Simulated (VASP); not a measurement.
**GeAu2: a set of VASP runs**

Several runs on GeAu2, each with its own level, job or cell. The steps: relaxation of the start cell, second relaxation, reference run and a single point (BLYP + SOC, through ASE), changed input. The cell is invented: other elements were put on sites of a known structure type. It may not be a known or stable phase. Left out of this account: 1 further run (bands with rSCAN + SOC: it ended without a result to show).

Calculated with VASP 6.6.1; PBE; plane waves and PAW (Ge_d, Au), in the first sound run; inputs show where later runs differ.

The database entry behind the starting cell differs from later determinations by our own check (c about 0.5 % long), so it need not match the best structure at ambient conditions.

### Step 1. Starting point

Before any relaxation, the start is as follows. Symmetry: P-3m1, No. 164, trigonal system. The conventional cell has a = 3.173 Å, b = 3.173 Å, c = 5.802 Å, α = 90.00°, β = 90.00°, γ = 120.00°. Nearest to Ge lie 6 Au at 2.34 Å. Nearest to Au lie 3 Ge at 2.34 Å. Farther neighbours are not listed.

### Step 2. Relaxation of the start cell

The start need not lie at this functional's minimum. ISIF = 3 frees volume, shape and positions, and EDIFFG sets the threshold on forces and stress at which the search stops. PBE, the usual starting point, adds the gradient of the density.

Input file INCAR:

```
SYSTEM = GeAu2
PREC = Accurate
ENCUT = 410
EDIFF = 1E-06
NELM = 100
ISMEAR = -1
SIGMA = 0.05
LREAL = .FALSE.
ALGO = Normal
GGA = PE
LORBIT = 11
LWAVE = .FALSE.
LCHARG = .FALSE.
IBRION = 2
NSW = 60
ISIF = 3
EDIFFG = -0.01
```

Input file POSCAR:

```
GeAu2
1.0
    3.1734252800      0.0000000000      0.0000000000
   -1.5867126400      2.7482669100      0.0000000000
    0.0000000000      0.0000000000      5.8020201400
Ge Au
1 2
Direct
    0.0000000000      0.0000000000      0.0000000000
    0.3333333300      0.6666666700      0.2500000000
    0.6666666700      0.3333333300      0.7500000000
```

Input file KPOINTS:

```
Automatic mesh
0
Gamma
7 7 4
0 0 0
```

PAW data sets: Ge_d and Au (PBE family, release 64).

Launch:

```console
> mpirun -np 1 vasp_std
```

The log of the run:

```text
[banner, memory and clock lines left out]
running    1 mpi-ranks, on    1 nodes
 distrk:  each k-point on    1 cores,    1 groups
 distr:  one band on    1 cores,    1 groups

 POSCAR found type information on POSCAR GeAu
 POSCAR found :  2 types and       3 ions
 LDA part: xc-table for (Slater+PW92), standard interpolation
 POSCAR, INCAR and KPOINTS ok, starting setup
 FFT: planning ... GRIDC
 FFT: planning ... GRID_SOFT
 FFT: planning ... GRID
 WAVECAR not read
 entering main loop
       N       E                     dE             d eps       ncg     rms          rms(c)
DAV:   1     0.274364791648E+03    0.27436E+03   -0.16083E+04  1480   0.320E+03
DAV:   2     0.178692964136E+02   -0.25650E+03   -0.24760E+03  1304   0.684E+02
DAV:   3    -0.889986813783E+01   -0.26769E+02   -0.26559E+02  1370   0.132E+02
DAV:   4    -0.964943906788E+01   -0.74957E+00   -0.74884E+00  1400   0.231E+01
DAV:   5    -0.966542694194E+01   -0.15988E-01   -0.15987E-01  1440   0.363E+00    0.166E+01
DAV:   6    -0.828725456355E+01    0.13782E+01   -0.54100E+00  1596   0.223E+01    0.940E+00
DAV:   7    -0.822952432672E+01    0.57730E-01   -0.26205E-01  1394   0.570E+00    0.497E+00
DAV:   8    -0.820877267878E+01    0.20752E-01   -0.37813E-02  1674   0.301E+00    0.287E-01
DAV:   9    -0.820748236869E+01    0.12903E-02   -0.73323E-03  1654   0.164E+00    0.134E-01
DAV:  10    -0.820746862879E+01    0.13740E-04   -0.63436E-04  1578   0.256E-01    0.364E-02
DAV:  11    -0.820747247011E+01   -0.38413E-05   -0.24364E-05  1432   0.463E-02    0.148E-02
DAV:  12    -0.820747404639E+01   -0.15763E-05   -0.43102E-06  1252   0.395E-02    0.395E-03
DAV:  13    -0.820747369221E+01    0.35418E-06   -0.54017E-07   712   0.696E-03
   1 F= -.82074737E+01 E0= -.82028146E+01  d E =-.820747E+01
 curvature:   0.00 expect dE= 0.000E+00 dE for cont linesearch  0.000E+00
 trial: gam= 0.00000 g(F)=  0.304E+01 g(S)=  0.983E+01 ort = 0.000E+00 (trialstep = 0.100E+01)
 search vector abs. value=  0.129E+02
 bond charge predicted
       N       E                     dE             d eps       ncg     rms          rms(c)
DAV:   1    -0.124559857589E+03   -0.11635E+03   -0.48207E+03  1456   0.144E+03    0.129E+02
DAV:   2    -0.394001950413E+02    0.85160E+02   -0.23672E+02  1406   0.129E+02    0.447E+01
DAV:   3    -0.168221532738E+02    0.22578E+02   -0.36057E+01  1376   0.493E+01    0.452E+01
DAV:   4    -0.107924291754E+02    0.60297E+01   -0.54393E+00  1344   0.157E+01    0.229E+01
DAV:   5    -0.848959209420E+01    0.23028E+01   -0.45891E+00  1370   0.159E+01    0.359E+00
DAV:   6    -0.848878828763E+01    0.80381E-03   -0.20812E-01  1334   0.344E+00    0.182E+00
DAV:   7    -0.849046375304E+01   -0.16755E-02   -0.15822E-02  1378   0.838E-01    0.430E-01
DAV:   8    -0.849000318240E+01    0.46057E-03   -0.34015E-03  1322   0.504E-01    0.359E-01
DAV:   9    -0.848996689697E+01    0.36285E-04   -0.35857E-04  1352   0.136E-01    0.484E-02
DAV:  10    -0.848998988684E+01   -0.22990E-04   -0.72558E-05  1408   0.846E-02    0.646E-03
DAV:  11    -0.848998997809E+01   -0.91246E-07   -0.66900E-06  1312   0.289E-02
   2 F= -.84899900E+01 E0= -.84889657E+01  d E =-.282516E+00
[... from here on, the cycles between the ionic steps are left out ...]
   3 F= -.10260021E+02 E0= -.10254957E+02  d E =-.205255E+01
   4 F= -.10279740E+02 E0= -.10273914E+02  d E =-.207227E+01
   5 F= -.10285661E+02 E0= -.10278627E+02  d E =-.207819E+01
   6 F= -.10286161E+02 E0= -.10279370E+02  d E =-.207869E+01
   7 F= -.10389174E+02 E0= -.10381864E+02  d E =-.103013E+00
   8 F= -.10672630E+02 E0= -.10666640E+02  d E =-.386469E+00
   9 F= -.97503658E+01 E0= -.97448039E+01  d E =0.535795E+00
  10 F= -.10662549E+02 E0= -.10657327E+02  d E =-.376389E+00
  11 F= -.10624965E+02 E0= -.10620970E+02  d E =-.338804E+00
  12 F= -.10693641E+02 E0= -.10689355E+02  d E =-.407480E+00
  13 F= -.10748255E+02 E0= -.10743819E+02  d E =-.546141E-01
  14 F= -.10783145E+02 E0= -.10778455E+02  d E =-.895040E-01
  15 F= -.10783849E+02 E0= -.10779143E+02  d E =-.902081E-01
  16 F= -.10796212E+02 E0= -.10791422E+02  d E =-.123630E-01
  17 F= -.10799775E+02 E0= -.10795024E+02  d E =-.159262E-01
  18 F= -.10799768E+02 E0= -.10795020E+02  d E =-.159188E-01
  19 F= -.10800148E+02 E0= -.10795431E+02  d E =-.380606E-03
  20 F= -.10800993E+02 E0= -.10796364E+02  d E =-.122583E-02
  21 F= -.10801335E+02 E0= -.10796852E+02  d E =-.156771E-02
  22 F= -.10801422E+02 E0= -.10796898E+02  d E =-.165469E-02
  23 F= -.10801705E+02 E0= -.10797208E+02  d E =-.282379E-03
  24 F= -.10801805E+02 E0= -.10797325E+02  d E =-.382408E-03
  25 F= -.10801825E+02 E0= -.10797341E+02  d E =-.403167E-03
  26 F= -.10802059E+02 E0= -.10797592E+02  d E =-.233881E-03
 trial-energy change:   -0.000234  1 .order   -0.000244   -0.000299   -0.000189
 step:   2.2229(harm=  2.2229)  dis= 0.00195  next Energy=   -10.802230 (dE=-0.405E-03)
 bond charge predicted
       N       E                     dE             d eps       ncg     rms          rms(c)
DAV:   1    -0.108070145428E+02   -0.49557E-02   -0.25524E-01  1286   0.398E+00    0.434E-01
DAV:   2    -0.108037718511E+02    0.32427E-02   -0.41444E-03  1662   0.801E-01    0.251E-01
DAV:   3    -0.108022177039E+02    0.15541E-02   -0.13720E-03  1622   0.414E-01    0.559E-02
DAV:   4    -0.108021822397E+02    0.35464E-04   -0.14600E-04  1528   0.113E-01    0.299E-02
DAV:   5    -0.108021828949E+02   -0.65524E-06   -0.10704E-05  1388   0.304E-02    0.855E-03
DAV:   6    -0.108021829637E+02   -0.68816E-07   -0.35735E-07   730   0.887E-03
  27 F= -.10802183E+02 E0= -.10797675E+02  d E =-.357599E-03
 curvature:  -2.65 expect dE=-0.735E-04 dE for cont linesearch -0.536E-05
 trial: gam=-0.07713 g(F)=  0.607E-06 g(S)=  0.271E-04 ort =-0.419E-04 (trialstep = 0.110E+01)
 search vector abs. value=  0.393E-04
 reached required accuracy - stopping structural energy minimisation
```

The job ended after 2.7 min (1 MPI rank of Intel Xeon 6975P-C (Granite Rapids), shared host; peak memory 0.18 GiB).

Lines that name or quote the potential files are left out of all logs, and their timing lines are given in words.

Parts of OUTCAR (step 2):

```text
ion  position               nearest neighbor table
   1  0.000  0.000  0.000-   2 2.34   3 2.34   3 2.34   2 2.34   3 2.34   2 2.34
   2  0.333  0.667  0.250-   1 2.34   1 2.34   1 2.34   3 3.43   3 3.43   3 3.43   3 3.43   3 3.43
                             3 3.43
   3  0.667  0.333  0.750-   1 2.34   1 2.34   1 2.34   2 3.43   2 3.43   2 3.43   2 3.43   2 3.43
                             2 3.43

  LATTYP: Found a hexagonal cell.
 ALAT       =     3.1734252800
 C/A-ratio  =     1.8283147161

 Subroutine GETGRP returns: Found 12 space group operations
 (whereof 12 operations were pure point group operations)

The static configuration has the point symmetry D_3d.

 Found     28 irreducible k-points:

   k-points           NKPTS =     28   k-points in BZ     NKDIM =     28   number of bands    NBANDS=     22

   dimension x,y,z NGX =    24 NGY =   24 NGZ =   40
   dimension x,y,z NGXF=    48 NGYF=   48 NGZF=   80

   ENCUT  =  410.0 eV  30.13 Ry    5.49 a.u.   5.24  5.24  9.58*2*pi/ulx,y,z

   NELECT =      36.0000    total number of electrons

 k-points in reciprocal lattice and weights: Automatic mesh
   0.00000000  0.00000000  0.00000000       0.005
   0.14285714  0.00000000  0.00000000       0.031
   0.28571429 -0.00000000  0.00000000       0.031
   0.42857143 -0.00000000  0.00000000       0.031
   0.14285714  0.14285714  0.00000000       0.031
   0.28571429  0.14285714  0.00000000       0.061
   0.42857143  0.14285714  0.00000000       0.031
   0.28571429  0.28571429  0.00000000       0.031
   0.00000000  0.00000000  0.25000000       0.010
[...]
0.42857143  0.14285714  0.50000000       0.031
   0.28571429  0.28571429  0.50000000       0.031

 average (electrostatic) potential at core
       1 -72.1102       2 -66.3376       3 -66.3376

 E-fermi :   7.3599

 k-point     1 :       0.0000    0.0000    0.0000
  band No.  band energies     occupation
    ...
     14       3.8022      2.00000
     15       3.9266      2.00000
     16       3.9430      2.00000
     17       4.0413      2.00000
     18       4.0413      2.00000
     19      12.4806      0.00000
     20      12.4806      0.00000
     21      15.7707      0.00000
     22      16.6236      0.00000

 k-point     2 :       0.1429    0.0000    0.0000
  band No.  band energies     occupation
    ...
     14       3.7194      2.00000
     15       3.7487      2.00000
     16       4.2108      2.00000
     17       4.3620      2.00000
     18       5.1169      2.00000
     19      10.3524      0.00000
     20      11.7539      0.00000
     21      14.8372      0.00000
     22      16.7265      0.00000

 k-point     3 :       0.2857   -0.0000    0.0000
  band No.  band energies     occupation
    ...
     14       3.8675      2.00000
     15       3.9318      2.00000
     16       4.3445      2.00000
     17       5.1381      2.00000
     18       6.3341      2.00000
     19       7.6914      0.00264
     20      10.4914      0.00000
     21      12.4251      0.00000
     22      14.1968      0.00000

  Total        0.0270881      0.0270881      0.0147133      0.0000000     -0.0000000      0.0000000
  in kB        0.7494120      0.7494120      0.4070548      0.0000000     -0.0000000      0.0000000
  external PRESSURE =       0.6352929 kB  Pullay stress =       0.0000000 kB

  energy-cutoff  :      410.00
  volume of cell :       57.91
      direct lattice vectors                 reciprocal lattice vectors
     3.417203451 -0.000000000  0.000000000     0.292636951  0.168954023  0.000000000
    -1.708601726  2.959384999  0.000000000     0.000000000  0.337908045  0.000000000
     0.000000000 -0.000000000  5.726598722    -0.000000000 -0.000000000  0.174623725

 POSITION                                       TOTAL-FORCE (eV/Angst)
 -----------------------------------------------------------------------------------
      0.00000      0.00000      0.00000        -0.000000      0.000000      0.000000
     -0.00000      1.97292      1.82811        -0.000000      0.000000     -0.002508
      1.70860      0.98646      3.89849         0.000000     -0.000000      0.002508
 -----------------------------------------------------------------------------------
    total drift:                               -0.000000      0.000000     -0.000000

  FREE ENERGIE OF THE ION-ELECTRON SYSTEM (eV)
  ---------------------------------------------------
  free  energy   TOTEN  =       -10.8021829637 eV

  energy  without entropy=      -10.7931675270  energy(sigma->0) =      -10.79767525

 reached required accuracy - stopping structural energy minimisation

 total charge
# of ion       s       p       d       tot
------------------------------------------
    1        1.215   0.941  10.045  12.201
    2        0.639   0.289   8.721   9.649
    3        0.639   0.289   8.721   9.649
--------------------------------------------------
tot          2.493   1.518  27.488  31.499

[... 3 further parts left out ...]
```

The k-mesh is coarse for a metal. After so large a change of volume the plane waves of the start cell no longer fit, so the final stress carries a basis-set error. The run keeps the 12 symmetry operations of its start, so it cannot find a distortion of lower symmetry.

Step by step (22 of 27):

| step | energy less that of the first step (eV) | largest force (eV/Å) | pressure (GPa) | volume (Å³) |
| --- | --- | --- | --- | --- |
| 1 | 0.0000 | 5.6175 | 45.18 | 50.60 |
| 2 | -0.2825 | 0.8037 | -12.29 | 94.04 |
| 3 | -2.0525 | 0.5619 | -4.45 | 66.97 |
| 5 | -2.0782 | 0.9344 | -1.62 | 64.23 |
| 6 | -2.0787 | 0.8912 | -1.84 | 64.52 |
| 7 | -2.1817 | 0.9719 | -1.63 | 62.93 |
| 8 | -2.4652 | 0.9686 | 1.04 | 58.26 |
| 10 | -2.4551 | 1.0733 | 3.12 | 57.13 |
| 11 | -2.4175 | 0.1383 | 11.66 | 53.17 |
| 12 | -2.4862 | 0.8895 | 5.56 | 55.61 |
| 13 | -2.5408 | 0.5426 | 4.34 | 55.99 |
| 15 | -2.5764 | 0.0709 | 3.00 | 56.65 |
| 16 | -2.5887 | 0.0151 | 1.50 | 57.43 |
| 17 | -2.5923 | 0.0820 | 0.19 | 58.16 |
| 18 | -2.5923 | 0.0849 | 0.03 | 58.19 |
| 20 | -2.5935 | 0.0305 | -0.09 | 58.23 |
| 21 | -2.5939 | 0.0509 | -0.28 | 58.28 |
| 22 | -2.5939 | 0.0232 | -0.23 | 58.26 |
| 23 | -2.5942 | 0.0287 | -0.03 | 58.07 |
| 25 | -2.5944 | 0.0312 | 0.16 | 57.97 |
| 26 | -2.5946 | 0.0206 | 0.13 | 57.95 |
| 27 | -2.5947 | 0.0025 | 0.06 | 57.91 |

| conventional cell, symmetrised | before | after | change |
| --- | --- | --- | --- |
| a (Å) | 3.173 | 3.417 | +7.7 % |
| b (Å) | 3.173 | 3.417 | +7.7 % |
| c (Å) | 5.802 | 5.727 | -1.3 % |
| volume (Å³/atom) | 16.87 | 19.30 | +14.4 % |

The atoms that moved most (Å, as changes of fractional coordinates times the final cell):

| atom | dx | dy | dz | length |
| --- | --- | --- | --- | --- |
| Au2 | 0.000 | 0.000 | 0.396 | 0.396 |
| Au3 | 0.000 | 0.000 | -0.396 | 0.396 |

The relaxed structure:

```xyz
3
Lattice="3.4172 0.0000 0.0000 -1.7086 2.9594 0.0000 0.0000 0.0000 5.7266" Properties=species:S:1:pos:R:3 pbc="T T T"
Ge    0.0000    0.0000    0.0000
Au    0.0000    1.9729    1.8281
Au    1.7086    0.9865    3.8985
```

This step gave:

| Item | Value |
| --- | --- |
| electrons | 36 |
| bands | 22 |
| irreducible k-points | 28 |
| symmetry operations | 12 |
| free energy (TOTEN) | -10.80 eV |
| energy at zero smearing | -10.80 eV |
| Fermi energy | 7.360 eV |
| pressure | 0.06353 GPa |
| metallic | yes |
| SCF cycles over all ionic steps | 201 |

It ends with a largest force of 0.003 eV/Å and a pressure of 0.06 GPa.

(Continued in part 2 of 3.)

[Lines on the potential files, build, host, timing and source positions are cut from VASP's logs without a mark.]

[Logs are printed without paths, hosts, clocks, repeated set-up lines and the standing remarks that a program may print on its own settings, such as how far it seeks lower states.]

[Hosts, paths, dates, database ids (printed as entryN), source tags and the programs' standing remarks are cut or masked in the printed files.]

[A measured line is paired with the nearest computed mode of its activity, which favours agreement.]

[In band tables of VASP the shares of atoms and orbitals are scaled to a sum of 1 inside the atoms' spheres.]
